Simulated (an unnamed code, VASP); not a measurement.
# MoSe2 in two plane-wave programs, part 2 of 3

One calculation is typed for both programs; each brings its own data sets. How far apart do they land? The cell is taken from a series of runs on this material, whose earlier steps may have relaxed, scaled, displaced or heated it; both programs get it as it stands.

VASP 6.6.1 and the unnamed code.

So far: Set-up; VASP: zone-centre phonons, LDA.

## Step 2: VASP: zone-centre phonons, LDA (continued)

Level of this step: LDA, no spin polarisation; plane waves and PAW (Mo_sv, Se) (VASP).

From OUTCAR (step 2):

```text
ion  position               nearest neighbor table
   1  0.333  0.667  0.250-   4 2.50   6 2.50   4 2.50   6 2.50   4 2.50   6 2.50
   2  0.667  0.333  0.750-   3 2.50   5 2.50   3 2.50   5 2.50   3 2.50   5 2.50
   3  0.333  0.667  0.617-   2 2.50   2 2.50   2 2.50
   4  0.667  0.333  0.117-   1 2.50   1 2.50   1 2.50
   5  0.333  0.667  0.883-   2 2.50   2 2.50   2 2.50
   6  0.667  0.333  0.383-   1 2.50   1 2.50   1 2.50

  LATTYP: Found a hexagonal cell.
 ALAT       =     3.2324512715
 C/A-ratio  =     3.8609466002

 Subroutine GETGRP returns: Found 24 space group operations
 (whereof 12 operations were pure point group operations)

The static configuration has the point symmetry D_3d.
 The point group associated with its full space group is D_6h.

 Found     24 irreducible k-points:

   k-points           NKPTS =     24   k-points in BZ     NKDIM =     24   number of bands    NBANDS=     32

   dimension x,y,z NGX =    24 NGY =   24 NGZ =   96
   dimension x,y,z NGXF=    48 NGYF=   48 NGZF=  192

   ENCUT  =  500.0 eV  36.75 Ry    6.06 a.u.   5.89  5.89 22.75*2*pi/ulx,y,z

   NELECT =      52.0000    total number of electrons

 k-points in reciprocal lattice and weights: Automatic mesh
   0.00000000  0.00000000  0.00000000       0.006
   0.11111111  0.00000000  0.00000000       0.037
   0.22222222  0.00000000  0.00000000       0.037
   0.33333333  0.00000000  0.00000000       0.037
   0.44444444  0.00000000  0.00000000       0.037
   0.11111111  0.11111111  0.00000000       0.037
   0.22222222  0.11111111  0.00000000       0.074
   0.33333333  0.11111111  0.00000000       0.074
   0.44444444  0.11111111  0.00000000       0.037
[...]
0.33333333  0.22222222  0.50000000       0.074
   0.33333333  0.33333333  0.50000000       0.012

 average (electrostatic) potential at core
       1 -74.5713       2 -74.5713       3 -57.3001       4 -57.3001       5 -57.3001
       6 -57.3001

  Total        1.4312605      1.4312605      1.5448243      0.0000000      0.0000000      0.0000000
  in kB       20.3052747     20.3052747     21.9164029      0.0000000      0.0000000      0.0000000
  external PRESSURE =      20.8423175 kB  Pullay stress =       0.0000000 kB

  energy-cutoff  :      500.00
  volume of cell :      112.93
      direct lattice vectors                 reciprocal lattice vectors
     3.232451272  0.000000000  0.000000000     0.309362745  0.178610664  0.000000000
    -1.616225636  2.799384918  0.000000000     0.000000000  0.357221329  0.000000000
     0.000000000  0.000000000 12.480321747     0.000000000  0.000000000  0.080126139

 POSITION                                       TOTAL-FORCE (eV/Angst)
[...]
2     0.00000     0.95324     0.00000
    3     0.00000     0.00000     0.64746

 Eigenvectors and eigenvalues of the dynamical matrix
 ----------------------------------------------------

   1 f  =   10.846707 THz    68.151868 2PiTHz  361.807188 cm-1    44.858354 meV
             X         Y         Z           dx          dy          dz
      0.000000  1.866257  3.120080    -0.000000   -0.000000   -0.554116
      1.616226  0.933128  9.360241    -0.000000    0.000000    0.554116
      0.000000  1.866257  7.700766     0.000000   -0.000000   -0.310609
      1.616226  0.933128  1.460605     0.000000    0.000000    0.310609
      0.000000  1.866257 11.019717     0.000000   -0.000000   -0.310609
      1.616226  0.933128  4.779556     0.000000    0.000000    0.310609

   2 f  =   10.697123 THz    67.212008 2PiTHz  356.817626 cm-1    44.239727 meV
             X         Y         Z           dx          dy          dz
      0.000000  1.866257  3.120080     0.000000    0.000000    0.557685
      1.616226  0.933128  9.360241    -0.000000    0.000000    0.557685
      0.000000  1.866257  7.700766     0.000000   -0.000000   -0.307398
      1.616226  0.933128  1.460605    -0.000000   -0.000000   -0.307398
      0.000000  1.866257 11.019717     0.000000   -0.000000   -0.307398
      1.616226  0.933128  4.779556    -0.000000   -0.000000   -0.307398

   3 f  =    8.758452 THz    55.030977 2PiTHz  292.150515 cm-1    36.222031 meV
             X         Y         Z           dx          dy          dz
      0.000000  1.866257  3.120080    -0.145576   -0.538337   -0.000000
      1.616226  0.933128  9.360241    -0.145576   -0.538337    0.000000
      0.000000  1.866257  7.700766     0.080246    0.296751    0.000000
      1.616226  0.933128  1.460605     0.080246    0.296751   -0.000000
      0.000000  1.866257 11.019717     0.080246    0.296751    0.000000
      1.616226  0.933128  4.779556     0.080246    0.296751    0.000000

   4 f  =    8.758452 THz    55.030977 2PiTHz  292.150515 cm-1    36.222031 meV
             X         Y         Z           dx          dy          dz
      0.000000  1.866257  3.120080    -0.538337    0.145576    0.000000
      1.616226  0.933128  9.360241    -0.538337    0.145576   -0.000000
      0.000000  1.866257  7.700766     0.296751   -0.080246   -0.000000
      1.616226  0.933128  1.460605     0.296751   -0.080246    0.000000
      0.000000  1.866257 11.019717     0.296751   -0.080246    0.000000
      1.616226  0.933128  4.779556     0.296751   -0.080246   -0.000000

   5 f  =    8.748107 THz    54.965978 2PiTHz  291.805445 cm-1    36.179248 meV
             X         Y         Z           dx          dy          dz
      0.000000  1.866257  3.120080     0.145811    0.539210   -0.000000
      1.616226  0.933128  9.360241    -0.145811   -0.539210    0.000000
      0.000000  1.866257  7.700766     0.080032    0.295958   -0.000000
      1.616226  0.933128  1.460605    -0.080032   -0.295958    0.000000
      0.000000  1.866257 11.019717     0.080032    0.295958   -0.000000
      1.616226  0.933128  4.779556    -0.080032   -0.295958   -0.000000

   6 f  =    8.748107 THz    54.965978 2PiTHz  291.805445 cm-1    36.179248 meV
             X         Y         Z           dx          dy          dz
      0.000000  1.866257  3.120080     0.539210   -0.145811   -0.000000
      1.616226  0.933128  9.360241    -0.539210    0.145811   -0.000000
      0.000000  1.866257  7.700766     0.295958   -0.080032   -0.000000
      1.616226  0.933128  1.460605    -0.295958    0.080032   -0.000000
      0.000000  1.866257 11.019717     0.295958   -0.080032    0.000000
      1.616226  0.933128  4.779556    -0.295958    0.080032    0.000000

   7 f  =    7.545209 THz    47.407943 2PiTHz  251.681065 cm-1    31.204461 meV
             X         Y         Z           dx          dy          dz
      0.000000  1.866257  3.120080    -0.000000    0.000000    0.000000
      1.616226  0.933128  9.360241     0.000000   -0.000000   -0.000000
      0.000000  1.866257  7.700766    -0.000000    0.000000   -0.500000
      1.616226  0.933128  1.460605     0.000000   -0.000000   -0.500000
      0.000000  1.866257 11.019717     0.000000   -0.000000    0.500000
      1.616226  0.933128  4.779556    -0.000000    0.000000    0.500000

   8 f  =    7.376192 THz    46.345980 2PiTHz  246.043273 cm-1    30.505464 meV
             X         Y         Z           dx          dy          dz
      0.000000  1.866257  3.120080    -0.000000    0.000000    0.000000
      1.616226  0.933128  9.360241    -0.000000    0.000000    0.000000
      0.000000  1.866257  7.700766     0.000000   -0.000000    0.500000
      1.616226  0.933128  1.460605     0.000000   -0.000000   -0.500000
      0.000000  1.866257 11.019717    -0.000000    0.000000   -0.500000
      1.616226  0.933128  4.779556    -0.000000    0.000000    0.500000

   9 f  =    5.217691 THz    32.783717 2PiTHz  174.043426 cm-1    21.578625 meV
             X         Y         Z           dx          dy          dz
      0.000000  1.866257  3.120080     0.000000    0.000000    0.000000
      1.616226  0.933128  9.360241    -0.000000   -0.000000    0.000000
      0.000000  1.866257  7.700766     0.130518    0.482664    0.000000
      1.616226  0.933128  1.460605     0.130518    0.482664    0.000000
      0.000000  1.866257 11.019717    -0.130518   -0.482664    0.000000
      1.616226  0.933128  4.779556    -0.130518   -0.482664    0.000000

  10 f  =    5.217691 THz    32.783717 2PiTHz  174.043426 cm-1    21.578625 meV
             X         Y         Z           dx          dy          dz
      0.000000  1.866257  3.120080     0.000000    0.000000    0.000000
      1.616226  0.933128  9.360241    -0.000000   -0.000000    0.000000
      0.000000  1.866257  7.700766     0.482664   -0.130518   -0.000000
      1.616226  0.933128  1.460605     0.482664   -0.130518   -0.000000
      0.000000  1.866257 11.019717    -0.482664    0.130518    0.000000
      1.616226  0.933128  4.779556    -0.482664    0.130518   -0.000000

  11 f  =    5.128336 THz    32.222286 2PiTHz  171.062879 cm-1    21.209084 meV
             X         Y         Z           dx          dy          dz
      0.000000  1.866257  3.120080    -0.000000   -0.000000    0.000000
      1.616226  0.933128  9.360241    -0.000000   -0.000000    0.000000
      0.000000  1.866257  7.700766     0.130523    0.482663    0.000000
      1.616226  0.933128  1.460605    -0.130523   -0.482663    0.000000
      0.000000  1.866257 11.019717    -0.130523   -0.482663    0.000000
      1.616226  0.933128  4.779556     0.130523    0.482663   -0.000000

  12 f  =    5.128336 THz    32.222286 2PiTHz  171.062879 cm-1    21.209084 meV
             X         Y         Z           dx          dy          dz
      0.000000  1.866257  3.120080     0.000000    0.000000   -0.000000
      1.616226  0.933128  9.360241     0.000000   -0.000000   -0.000000
      0.000000  1.866257  7.700766    -0.482663    0.130523    0.000000
      1.616226  0.933128  1.460605     0.482663   -0.130523    0.000000
      0.000000  1.866257 11.019717     0.482663   -0.130523   -0.000000
      1.616226  0.933128  4.779556    -0.482663    0.130523   -0.000000

  13 f  =    1.691821 THz    10.630023 2PiTHz   56.433062 cm-1     6.996805 meV
             X         Y         Z           dx          dy          dz
      0.000000  1.866257  3.120080     0.000000   -0.000000    0.439267
      1.616226  0.933128  9.360241     0.000000    0.000000   -0.439267
      0.000000  1.866257  7.700766     0.000000    0.000000   -0.391819
      1.616226  0.933128  1.460605     0.000000   -0.000000    0.391819
      0.000000  1.866257 11.019717     0.000000    0.000000   -0.391819
      1.616226  0.933128  4.779556     0.000000   -0.000000    0.391819
    [... 43 further lines ...]
      0.000000  1.866257 11.019717    -0.381834    0.098500   -0.000000
      1.616226  0.933128  4.779556    -0.381834    0.098500   -0.000000

 MACROSCOPIC STATIC DIELECTRIC TENSOR IONIC CONTRIBUTION
 ------------------------------------------------------
           0.621796     0.000000    -0.000000
           0.000000     0.621796    -0.000000
          -0.000000    -0.000000     0.192307
 ------------------------------------------------------

 ELASTIC MODULI CONTR FROM IONIC RELAXATION (kBar)
 Direction    XX          YY          ZZ          XY          YZ          ZX
 --------------------------------------------------------------------------------
 XX        -415.7987   -235.9523   -851.0487     -0.0000      0.0000     -0.0000
 YY        -235.9523   -415.7987   -851.0487     -0.0000     -0.0000      0.0000
 ZZ        -851.0487   -851.0487  -2222.5785     -0.0000      0.0000     -0.0000
 XY          -0.0000     -0.0000     -0.0000    -89.9232      0.0000      0.0000
 YZ           0.0000     -0.0000      0.0000      0.0000  -1207.7006     -0.0000
 ZX          -0.0000      0.0000     -0.0000      0.0000     -0.0000  -1004.1288
 --------------------------------------------------------------------------------

 PIEZOELECTRIC TENSOR IONIC CONTR  for field in x, y, z        (C/m^2)
          XX          YY          ZZ          XY          YZ          ZX
  --------------------------------------------------------------------------------
  x     0.00000    -0.00000    -0.00000    -0.00000     0.00000    -0.00000
  y     0.00000    -0.00000    -0.00000     0.00000    -0.00000     0.00000
  z    -0.00000     0.00000    -0.00000     0.00000    -0.00000    -0.00000
```

This run has no spin polarisation, so a moment on Mo, if there is one, isn't seen.

(Part 2 of 3 ends here.)

[Lines on the potential files, build, host, timing and source positions are cut from VASP's logs without a mark.]

[Logs are printed without paths, hosts, clocks, repeated set-up lines and the standing remarks that a program may print on its own settings, such as how far it seeks lower states.]

[Hosts, paths, dates, database ids (printed as entryN), source tags and the programs' standing remarks are cut or masked in the printed files.]

[VASP runs that did not converge can be left out without a line of their own.]
